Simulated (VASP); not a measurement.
# ZnPt7S16 (a cell with a defect) in VASP: single point with HSE06

Aim: the single point of ZnPt7S16 (a cell with a defect) with HSE06.

Everything below comes from runs of VASP 6.6.1. Logs are shortened: lines on timing, memory, paths and dates and some standing lists are left out, and cuts for length are marked.

### Step 1. The cell of the first run

The cell holds a defect, 24 atoms: a = 7.142 Å, b = 7.142 Å, c = 9.541 Å, α = 90.00°, β = 90.00°, γ = 120.00°.

### Step 2. Single point, HSE06

File POSCAR:

```
ZnPt7S16
1.0
    7.1418453620      0.0000000000      0.0000000000
   -3.5709226810      6.1850195134      0.0000000000
    0.0000000000      0.0000000000      9.5411745428
Pt S Zn
7 16 1
Direct
   -0.0004082216      0.0002668915     -0.0008712128
   -0.0002369527      0.0005897262      0.4991002704
   -0.0004132791      0.5002737775     -0.0008553383
   -0.0002241415      0.5006041725      0.4991043829
    0.4995764687      0.0002684074     -0.0008781929
    0.4997724106      0.0005947829      0.4991039647
    0.4995839959      0.5002741461     -0.0008978126
    0.3278631214      0.1567744343      0.3742951558
    0.1623098802      0.3316248475      0.1112281941
    0.3309116490      0.1629776215      0.8870331792
    0.1560066025      0.3287185838      0.6239005742
    0.3277725923      0.6725630520      0.3741880891
    0.1663462099      0.8335953319      0.1311627472
    0.3309166629      0.6688976016      0.8870038708
    0.1664444515      0.8339455842      0.6103737003
    0.8331005009      0.1672680823      0.3878462923
    0.6682184907      0.3316696059      0.1112394817
    0.8328884404      0.1670300608      0.8670988258
    0.6717741037      0.3286092918      0.6240117732
    0.8435198729      0.6724492449      0.3742823528
    0.6682588378      0.8375681281      0.1111800378
    0.8369129548      0.6689424842      0.8870194893
    0.6716640393      0.8443854251      0.6239206272
    0.4997637906      0.5005749068      0.4991106984
```

File INCAR.step1:

```
SYSTEM = ZnPt7S16
PREC = Accurate
ENCUT = 520
EDIFF = 1E-5
ISMEAR = 0
SIGMA = 0.01
LREAL = Auto
LASPH = .True.
NELM = 80
ALGO = Normal
ISIF = 2
LWAVE = .True.
NBANDS = 107
GGA = PE
NELECT = 180.0
LUSENCCL = .False.
```

File INCAR.step2:

```
SYSTEM = ZnPt7S16
PREC = Accurate
ENCUT = 520
EDIFF = 1E-6
ISMEAR = 0
SIGMA = 0.01
LREAL = Auto
LASPH = .True.
NELM = 80
ALGO = Normal
ISIF = 2
LWAVE = .False.
LCHARG = .True.
GGA = PE
LHFCALC = .True.
HFSCREEN = 0.2079
PRECFOCK = Fast
LELF = .True.
LVHAR = .True.
NBANDS = 107
ISTART = 1
NELECT = 180.0
LUSENCCL = .False.
```

File KPOINTS:

```
Automatic mesh
0
Gamma
  1 1 1
  0 0 0
```

Potentials or basis: VASP PAW PBE potentials, release 64 (Pt, S, Zn).

Run with:

```
$ cat potpaw_PBE.64/Pt/POTCAR potpaw_PBE.64/S/POTCAR potpaw_PBE.64/Zn/POTCAR > POTCAR
$ cp INCAR.step1 INCAR
$ mpirun -np 1 vasp_gam > vasp.out
$ cp INCAR.step2 INCAR
$ mpirun -np 1 vasp_gam > vasp.out
```

OUTCAR:

```text
SYSTEM = ZnPt7S16
   PREC = Accurate
   ENCUT = 520
   EDIFF = 1E-6
   ISMEAR = 0
   LREAL = Auto
   LASPH = .True.
   NELM = 80
   ISIF = 2
   GGA = PE
   LHFCALC = .True.
   HFSCREEN = 0.2079
   PRECFOCK = Fast
   ISTART = 1
   NELECT = 180.0

 ion  position               nearest neighbor table
   1  1.000  0.000  0.999-  21 2.31  10 2.31  22 2.31   9 2.31  13 2.42  18 2.42
   2  1.000  0.001  0.499-  16 2.32  15 2.32   8 2.35  23 2.35  11 2.35  20 2.35
   3  1.000  0.500  0.999-   9 2.31  14 2.31  22 2.31  17 2.31  18 2.42  13 2.42
   4  1.000  0.501  0.499-  16 2.32  15 2.32  19 2.35  12 2.35  11 2.35  20 2.35
   5  0.500  0.000  0.999-  21 2.31  10 2.31  14 2.31  17 2.31  13 2.42  18 2.42
   6  0.500  0.001  0.499-  16 2.32  15 2.32   8 2.35  23 2.35  19 2.35  12 2.35
   7  0.500  0.500  0.999-  17 2.34  10 2.34  21 2.34  14 2.34   9 2.34  22 2.34
   8  0.328  0.157  0.374-   6 2.35   2 2.35  24 2.44
   9  0.162  0.332  0.111-   1 2.31   3 2.31   7 2.34
  10  0.331  0.163  0.887-   1 2.31   5 2.31   7 2.34
  11  0.156  0.329  0.624-   4 2.35   2 2.35  24 2.44
  12  0.328  0.673  0.374-   4 2.35   6 2.35  24 2.44
  13  0.166  0.834  0.131-   5 2.42   3 2.42   1 2.42
[... 8 lines left out ...]
  22  0.837  0.669  0.887-   1 2.31   3 2.31   7 2.34
  23  0.672  0.844  0.624-   6 2.35   2 2.35  24 2.44
  24  0.500  0.501  0.499-  11 2.44  20 2.44   8 2.44  23 2.44  19 2.44  12 2.44

  LATTYP: Found a hexagonal cell.
 ALAT       =     7.1418453620
 C/A-ratio  =     1.3359536729

  Lattice vectors:

 A1 = (   7.1418453620,   0.0000000000,   0.0000000000)
 A2 = (  -3.5709226810,   6.1850195134,   0.0000000000)
 A3 = (   0.0000000000,   0.0000000000,   9.5411745428)

Analysis of symmetry for initial positions (statically):
=====================================================================
 Subroutine PRICEL returns:
 Original cell was already a primitive cell.

 Routine SETGRP: Setting up the symmetry group for a
 hexagonal supercell.

 Subroutine GETGRP returns: Found  1 space group operations
 (whereof  1 operations were pure point group operations)
 out of a pool of 24 trial point group operations.

The static configuration has the point symmetry C_1 .

Analysis of symmetry for dynamics (positions and initial velocities):
=====================================================================
 Subroutine PRICEL returns:
 Original cell was already a primitive cell.

 Routine SETGRP: Setting up the symmetry group for a
 hexagonal supercell.

 Subroutine GETGRP returns: Found  1 space group operations
 (whereof  1 operations were pure point group operations)
 out of a pool of 24 trial point group operations.

The dynamic configuration has the point symmetry C_1 .

 Subroutine INISYM returns: Found  1 space group operations
 (whereof  1 operations are pure point group operations),
 and found     1 'primitive' translations

----------------------------------------------------------------------------------------

                                     Primitive cell

  volume of cell :     421.4571

  direct lattice vectors                    reciprocal lattice vectors
     7.141845362  0.000000000  0.000000000     0.140019834  0.080840489 -0.000000000
    -3.570922681  6.185019513  0.000000000     0.000000000  0.161680977  0.000000000
     0.000000000  0.000000000  9.541174543     0.000000000 -0.000000000  0.104808899

  length of vectors
     7.141845362  7.141845362  9.541174543     0.161680977  0.161680977  0.104808899

  position of ions in fractional coordinates (direct lattice)
     0.999591778  0.000266891  0.999128787
     0.999763047  0.000589726  0.499100270
     0.999586721  0.500273777  0.999144662
     0.999775859  0.500604172  0.499104383
     0.499576469  0.000268407  0.999121807
     0.499772411  0.000594783  0.499103965
[... 16 lines left out ...]
     0.671664039  0.844385425  0.623920627
     0.499763791  0.500574907  0.499110698

  ion indices of the primitive-cell ions
   primitive index   ion index
                 1           1
                 2           2
                 3           3
                 4           4
                 5           5
                 6           6
[... 16 lines left out ...]
                23          23
                24          24

----------------------------------------------------------------------------------------

 KPOINTS: Automatic mesh

Automatic generation of k-mesh.
 Grid dimensions read from file:
 generate k-points for:    1    1    1

 Generating k-lattice:

  Cartesian coordinates                     Fractional coordinates (reciprocal lattice)
     0.140019834  0.080840489 -0.000000000     1.000000000  0.000000000  0.000000000
     0.000000000  0.161680977  0.000000000     0.000000000  1.000000000  0.000000000
     0.000000000 -0.000000000  0.104808899     0.000000000  0.000000000  1.000000000

  Length of vectors
     0.161680977  0.161680977  0.104808899

  Shift w.r.t. Gamma in fractional coordinates (k-lattice)
     0.000000000  0.000000000  0.000000000

 Subroutine IBZKPT returns following result:
 ===========================================

 Found      1 irreducible k-points:

 Following reciprocal coordinates:
            Coordinates               Weight
  0.000000  0.000000  0.000000      1.000000
   k-points           NKPTS =      1   k-points in BZ     NKDIM =      1   number of bands    NBANDS=    107
   number of dos      NEDOS =    301   number of ions     NIONS =     24
   total plane-waves  NPLWV = 209952
   dimension x,y,z NGX =    54 NGY =   54 NGZ =   72
   dimension x,y,z NGXF=   108 NGYF=  108 NGZF=  144
   ions per type =               7  16   1
   NGX,Y,Z   is equivalent  to a cutoff of  12.57, 12.57, 12.55 a.u.
   NGXF,Y,Z  is equivalent  to a cutoff of  25.14, 25.14, 25.09 a.u.
 SYSTEM =  ZnPt7S16
   PREC   = accura    normal or accurate (medium, high low for compatibility)
   ISTART =      1    job   : 0-new  1-cont  2-samecut
   ICHARG =      0    charge: 1-file 2-atom 10-const
   ISPIN  =      1    spin polarized calculation?
   LNONCOLLINEAR =      F non collinear calculations
   LSORBIT =      F    spin-orbit coupling
   LASPH  =      T    aspherical Exc in radial PAW
   ENCUT  =  520.0 eV  38.22 Ry    6.18 a.u.  13.28 13.28 17.74*2*pi/ulx,y,z
   NELM   =     80;   NELMIN=  2; NELMDL=  0     # of ELM steps
   EDIFF  = 0.1E-05   stopping-criterion for ELM
   LREAL  =      T    real-space projection
   EDIFFG = 0.1E-04   stopping-criterion for IOM
   NSW    =      0    number of steps for IOM
   IBRION =     -1    ionic relax: 0-MD 1-quasi-New 2-CG
   NFREE  =      0    steps in history (QN), initial steepest desc. (CG)
   ISIF   =      2    stress and relaxation
   ISYM   =      3    0-nonsym 1-usesym 2-fastsym
   POTIM  = 0.5000    time-step for ionic-motion
   TEBEG  =    0.0;   TEEND  =   0.0 temperature during run
   PSTRESS=    0.0 pullay stress
   NELECT =     180.0000    total number of electrons
   NUPDOWN=      -1.0000    fix difference up-down
   EMIN   =  10.00;   EMAX   =-10.00  energy-range for DOS
   EFERMI =   0.00;   METHOD = LEGACY
   ISMEAR =     0;   SIGMA  =   0.01  broadening in eV -4-tet -1-fermi 0-gaus
   EFERMI_NEDOS =   21; number of points for ismear=-14 and -15
   IALGO  =     38    algorithm
   IMIX   =      1    mixing-type and parameters
     AMIX     =   0.40;   BMIX     =  1.00
     AMIX_MAG =   1.60;   BMIX_MAG =  1.00
  volume/ion in A,a.u.               =      17.56       118.51
  Fermi-wavevector in a.u.,A,eV,Ry     =   1.232862  2.329772 20.680165  1.519949
  Thomas-Fermi vector in A             =   2.367615
   LORBIT       =      0    0 simple, 1 ext, 2 COOP (PROOUT), +10 PAW based schemes
   GGA     = PE    functional components
   LHFCALC =     T    Hartree Fock is set to
   PRECFOCK=fast      Normal, Fast or Accurate (Low or Medium for compatibility)
   ENCUT4O =  -1.0   cutoff for four orbital integrals eV
   NKREDX  =     1    reduce k-point grid by
   NKREDY  =     1    reduce k-point grid by
   NKREDZ  =     1    reduce k-point grid by
   AEXX    =    0.2500 exact exchange contribution
   HFSCREEN=    0.2079 screening length (either q_TF or 0.3 A-1)
   HFSCREENC=   0.2079 screening length for correlation (either q_TF or 0.3 A-1)
   ENCUTFOCK=  -1.0 apply spherical cutoff to Coloumb kernel
   IVDW    =     0    specifies the selected vdW correction
   LEPSILON=     F    determine dielectric tensor
   LRPA    =     F    only Hartree local field effects (RPA)
 non-spin polarized calculation
 Gauss-broadening in eV      SIGMA  =   0.01
  energy-cutoff  :      520.00
  volume of cell :      421.46
 maximum number of plane-waves:      5661
 NGX is ok and might be reduce to    54
  NGX = 28; NGY = 28; NGZ = 40

 number of electron     180.0000013 magnetization

 Free energy of the ion-electron system (eV)
  ---------------------------------------------------
  ext. energy  EPLUGINS =         0.00000000
  ---------------------------------------------------
  free energy    TOTEN  =      -132.69169870 eV

  energy without entropy =     -132.69169870  energy(sigma->0) =     -132.69169870

 E-fermi :   6.9460     XC(G=0):  -8.9442

 val. band max:        6.8864924190   @ k =   0.0000   0.0000   0.0000
 cond. band min:       8.3853151121   @ k =   0.0000   0.0000   0.0000
 fundamental gap:      1.4988226931
 Fermi energy:         6.9459588275

 k-point     1 :       0.0000    0.0000    0.0000
  band No.  band energies     occupation
      1     -11.1768      2.00000
      2      -9.9917      2.00000
      3      -9.2254      2.00000
      4      -9.2248      2.00000
      5      -8.8130      2.00000
      6      -8.8130      2.00000
[... 94 lines left out ...]
    101       9.8875      0.00000
    102      10.2646      0.00000
 [bands above 102 left out]

------------------------ aborting loop because EDIFF is reached ----------------------------------------

  FORCE on cell =-STRESS in cart. coord.  units (eV):
  Direction    XX          YY          ZZ          XY          YZ          ZX
  --------------------------------------------------------------------------------------
  -------------------------------------------------------------------------------------
  Total       30.4944703     30.4238669     45.5494058     -0.0580424     -0.0244108      0.0124698
  in kB      115.9253243    115.6569239    173.1569554     -0.2206493     -0.0927980      0.0474041
  external PRESSURE =     134.9130678 kB  Pullay stress =       0.0000000 kB

 VOLUME and BASIS-vectors are now :
 -----------------------------------------------------------------------------
  energy-cutoff  :      520.00
  volume of cell :      421.46
      direct lattice vectors                 reciprocal lattice vectors
     7.141845362  0.000000000  0.000000000     0.140019834  0.080840489 -0.000000000
    -3.570922681  6.185019513  0.000000000     0.000000000  0.161680977  0.000000000
     0.000000000  0.000000000  9.541174543     0.000000000 -0.000000000  0.104808899

 POSITION                                       TOTAL-FORCE (eV/Angst)
 -----------------------------------------------------------------------------------
      7.13798      0.00165      9.53286         0.000516      0.001540     -0.001650
      7.13805      0.00365      4.76200         0.000637      0.001492     -0.000139
      5.35245      3.09420      9.53301         0.000610     -0.000786     -0.000358
      5.35263      3.09625      4.76204         0.000173      0.000156      0.000029
      3.56694      0.00166      9.53280         0.001026      0.001110     -0.001188
      3.56717      0.00368      4.76204         0.000546      0.000680      0.000238
[... 16 lines left out ...]
      1.78169      5.22254      5.95294        -0.002200      0.059308     -0.058927
      1.78172      3.09607      4.76210         0.000290     -0.000212      0.000413
 -----------------------------------------------------------------------------------
    total drift:                               -0.009278      0.010862      0.002405

  FREE ENERGIE OF THE ION-ELECTRON SYSTEM (eV)
  ---------------------------------------------------
  free  energy   TOTEN  =      -132.6916986976 eV

  energy  without entropy=     -132.6916986976  energy(sigma->0) =     -132.69169870
```

It took 96 s on 1 × NVIDIA H100 80GB with 1 thread of Intel Xeon Platinum 8481C at 2.70GHz (Sapphire Rapids), shared host; peak memory 1.3 GiB.

What came out:

```yaml
Free_energy: -132.6917 eV
Largest_force: 0.472 eV/Å
```

Forces on the atoms (eV/Å):
```
Pt   0.001  0.002 -0.002
Pt   0.001  0.001  0.000
Pt   0.001 -0.001  0.000
Pt   0.000  0.000  0.000
Pt   0.001  0.001 -0.001
Pt   0.001  0.001  0.000
Pt   0.001 -0.001  0.001
S    0.000 -0.060  0.057
S    0.013  0.009 -0.042
S    0.001  0.013  0.042
S   -0.054 -0.030 -0.058
S   -0.049  0.030  0.059
S   -0.003  0.003 -0.472
S    0.015 -0.006  0.044
S    0.000 -0.002 -0.060
S    0.001 -0.002  0.060
S   -0.014  0.007 -0.044
S    0.003 -0.001  0.471
S    0.048 -0.028 -0.059
S    0.053  0.031  0.058
S   -0.004 -0.017 -0.038
S   -0.013 -0.008  0.044
S   -0.002  0.059 -0.059
Zn   0.000  0.000  0.000
```

Caveat: the k points lie up to 1.02 Å⁻¹ apart, too coarse for converged energies, forces and pressures; the cell carries a net charge on a neutralising background, which shifts energy and pressure; the cell is charged against a uniform background, so pressure and absolute levels hang on convention; the PAW data sets were made with another functional, which shifts forces and pressure a little; spin-orbit coupling is left out, which moves the levels of the heavy elements.
